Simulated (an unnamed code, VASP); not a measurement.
# Cross-check of PtS (Cooperite) between VASP and the unnamed code, part 2 of 2

Aim: how closely do two programs agree when they are given the same cell, functional and k mesh? Of the first pair: The two relaxations start from unlike cells of this crystal (the structure described is the unnamed code's start), so only their ends are compared.

VASP 6.6.1 and the unnamed code.

So far: The starting structure; VASP: relaxation of cell and atoms, PBEsol with D3(BJ); the unnamed code: relaxation of cell and atoms, PBEsol with D3(BJ); Comparison.

### Step 5. VASP: relaxation of cell and atoms, PBE with D3(BJ)

Level of this step: PBE with D3(BJ); plane waves and PAW (Pt, S) (VASP).

The relaxed volume is the usual yardstick between codes: in a stiff, nearly cubic crystal its relative difference is about their pressure difference at one cell divided by the bulk modulus.

INCAR reads:

```
SYSTEM = PtS
PREC = Accurate
ENCUT = 500
EDIFF = 1E-07
NELM = 120
ISMEAR = 0
SIGMA = 0.02
LREAL = .FALSE.
ALGO = Normal
GGA = PE
IVDW = 12
NBANDS = 22
LASPH = .TRUE.
LORBIT = 11
LWAVE = .FALSE.
LCHARG = .FALSE.
ISIF = 3
IBRION = 2
NSW = 80
EDIFFG = -0.005
GGA_COMPAT = .FALSE.
NELMIN = 4
EFERMI = MIDGAP
KPAR = 2
```

POSCAR reads:

```
PtS
1.0
    3.4700000000      0.0000000000      0.0000000000
    0.0000000000      3.4700000000      0.0000000000
    0.0000000000      0.0000000000      6.1000000000
Pt S
2 2
Direct
    0.0000000000      0.5000000000      0.0000000000
    0.5000000000      0.0000000000      0.5000000000
    0.0000000000      0.0000000000      0.2500000000
    0.0000000000      0.0000000000      0.7500000000
```

KPOINTS reads:

```
Automatic mesh
0
Gamma
8 8 6
0 0 0
```

The projector-augmented-wave data sets are Pt and S (PBE family, release 64).

On the command line:

```sh
> mpirun -np 2 vasp_std
```

Numbers of over 12 decimals in the logs are rounded to 6 here.

Output:

```text
[banner, memory and clock lines left out]
running    2 mpi-ranks, on    1 nodes
[...]
LDA part: xc-table for (Slater+PW92), standard interpolation
 POSCAR, INCAR and KPOINTS ok, starting setup
[...]
entering main loop
       N       E                     dE             d eps       ncg     rms          rms(c)
DAV:   1     0.175459561959E+03    0.17546E+03   -0.14978E+04  2640   0.129E+03
DAV:   2    -0.144308882308E+02   -0.18989E+03   -0.17764E+03  3084   0.262E+02
DAV:   3    -0.230225547580E+02   -0.85917E+01   -0.84566E+01  3320   0.560E+01
DAV:   4    -0.231553866743E+02   -0.13283E+00   -0.13276E+00  3042   0.787E+00
[...]
DAV:  13    -0.221184879498E+02    0.43644E-06   -0.10189E-06  3144   0.717E-03    0.436E-03
DAV:  14    -0.221184881103E+02   -0.16047E-06   -0.21856E-07  2352   0.274E-03    0.185E-03
DAV:  15    -0.221184881719E+02   -0.61593E-07   -0.45041E-08  1536   0.142E-03
   1 F= -.24016589E+02 E0= -.24016589E+02  d E =-.240166E+02
[... from here on, the cycles between the ionic steps are left out ...]
   2 F= -.24016098E+02 E0= -.24016098E+02  d E =0.490319E-03
   3 F= -.24016855E+02 E0= -.24016855E+02  d E =-.266357E-03
   4 F= -.24016855E+02 E0= -.24016855E+02  d E =-.266352E-03
   5 F= -.24016865E+02 E0= -.24016865E+02  d E =-.967093E-05
 trial-energy change:   -0.000010  1 .order   -0.000010   -0.000013   -0.000006
 step:   1.7402(harm=  1.7402)  dis= 0.00000  next Energy=   -24.016868 (dE=-0.130E-04)
 reached required accuracy - stopping structural energy minimisation
```

Hardware: 2 MPI ranks of Intel Xeon Platinum 8375C at 2.90GHz (Ice Lake), shared host.

OUTCAR, selected parts (step 5):

```text
 Edisp (eV)   -1.89305

 Edisp (eV)   -1.89341

  Total      -0.01121    -0.01121     0.00810    -0.00000     0.00000     0.00000
  in kB      -0.24384    -0.24384     0.17632    -0.00000     0.00000     0.00000
  external pressure =       -0.10 kB  Pullay stress =        0.00 kB

 POSITION                                       TOTAL-FORCE (eV/Angst)
 -----------------------------------------------------------------------------------
      0.00000      1.73574      0.00000         0.000000      0.000000      0.000000
      1.73574      0.00000      3.05475         0.000000      0.000000      0.000000
      0.00000      0.00000      1.52738        -0.000000      0.000000      0.000000
      0.00000      3.47147      4.58213         0.000000     -0.000000     -0.000000
 -----------------------------------------------------------------------------------
    total drift:                                0.000000      0.000000      0.000000

  FREE ENERGIE OF THE ION-ELECTRON SYSTEM (eV)
  ---------------------------------------------------
  free  energy   TOTEN  =       -24.0168646034 eV

  energy  without entropy=      -24.0168646034  energy(sigma->0) =      -24.01686460

[... 2 parts as in an earlier step ...]

[... 2 further parts left out ...]
[key lines of the parts left out:]
E-fermi :   7.1322
```

### Step 6. The unnamed code: relaxation of cell and atoms, PBE with D3(BJ)

The same cell, functional, mesh and smearing now go to the unnamed code, which takes its cutoff from its data sets.

The cell is taken from a series of runs on this material, whose earlier steps may have relaxed, scaled, displaced or heated it; both programs get it as it stands.

input.yaml reads:

```yaml
crystal:
  lattice:
    - [3.47, 0.0, 0.0]
    - [0.0, 3.47, 0.0]
    - [0.0, 0.0, 6.1]
  atoms:
    - { symbol: Pt, position: [0.0, 0.5, 0.0] }
    - { symbol: Pt, position: [0.5, 0.0, 0.5] }
    - { symbol: S, position: [0.0, 0.0, 0.25] }
    - { symbol: S, position: [0.0, 0.0, 0.75] }
kpoints:
  mp_grid: { grid: [8, 8, 6] }
hamiltonian:
  xc: pbe
  dispersion: d3bj
scf:
  occupations: { method: gaussian, width: 0.02 }
output:
  forces: true
  stress: true
  eigenvalues: true
relax:
  adjacent_minimum: "off"
  f_tol: 0.005
  max_steps: 60
  cell: { stress_tol: 0.03 }
```

On the command line:

```sh
> dft run input.yaml --threads 4 --pin off --max-ram 8192MiB --backend cpu --events-out ev --progress --plain --runs-dir out
```

Output:

```text
[...]
Crystal: 4 atoms, lattice volume = 73.449 Å³
Basis set: ecut = 420 eV, 1417 PW (Γ), exchange–correlation on 48×48×90 points (8 copies of the dense FFT grid, shifted against one another)
Bands: 29, of which v1, the nominal top of the filled ones, is band 24 counted from 1 (23 counted from 0)
Symmetry: 16 space group operations
[...]
k-points: 60 of 384
[...]
--- Relaxed structure (3 steps of the walk, 3 accepted, 1 SCFs on fresh bases) ---
[...]
cell:  # Å, volume = 73.7768 Å³
    - [3.473728, 0, 0.0]
    - [0, 3.473728, 0.0]
    - [0.0, 0.0, 6.114042]
  atoms:
    - { symbol: Pt, position: [0, 0.5, 0.0] }
    - { symbol: Pt, position: [0.5, 0, 0.500000] }
    - { symbol: S, position: [0, 0, 0.250000] }
    - { symbol: S, position: [0, 0, 0.750000] }
[key lines of the parts left out:]
SCF converged after 9 iterations
Free energy (F): -26853.756760 eV
Fermi energy:    12.731720 eV
P = ⅓ Tr σ = -0.0005 GPa (-0.005 kbar)
```

It took 7.2 s on 4 threads of Arm Neoverse V1, shared host; peak memory 0.44 GiB.

### Step 7. Comparison

What differs besides the data sets and the points named for the pairs above, as far as they apply: the data sets hold 48 valence electrons in the unnamed code (on its default PAW (the set named soft_2) files) and 32 in VASP. Total energies have different zeros and are not compared.

Compared:

| quantity | unnamed code | VASP | difference |
| --- | --- | --- | --- |
| volume (Å³) | 73.78 | 73.63 | +0.20 % |
| edge a after relaxation, in the typed setting (Å) | 3.474 | 3.471 | +0.06 % |
| edge c after relaxation, in the typed setting (Å) | 6.114 | 6.109 | +0.07 % |

### Step 8. What came out

```
difference in volume (relaxation of cell and atoms, PBEsol with D3(BJ)) : 0.10 %
difference in volume (relaxation of cell and atoms, PBE with D3(BJ))    : 0.20 %
```

**Reading.** The difference in volume is 0.20 % (relaxation of cell and atoms, PBE with D3(BJ)), within the 1.2 % picked in this series as the mark of a large difference, as far as the stopping tolerances let one tell. The data sets hold unlike numbers of valence electrons (48 in the unnamed code and 32 in VASP), so part of the differences may come from the potentials. 2 further pairs of this series are not shown here. How closely two codes agree says nothing of how well the functional describes the real material.

[Lines on the potential files, build, host, timing and source positions are cut from VASP's logs without a mark.]

[Logs are printed without paths, hosts, clocks, repeated set-up lines and the standing remarks that a program may print on its own settings, such as how far it seeks lower states.]

[Hosts, paths, dates, database ids (printed as entryN), source tags and the programs' standing remarks are cut or masked in the printed files.]

[VASP runs that did not converge can be left out without a line of their own.]
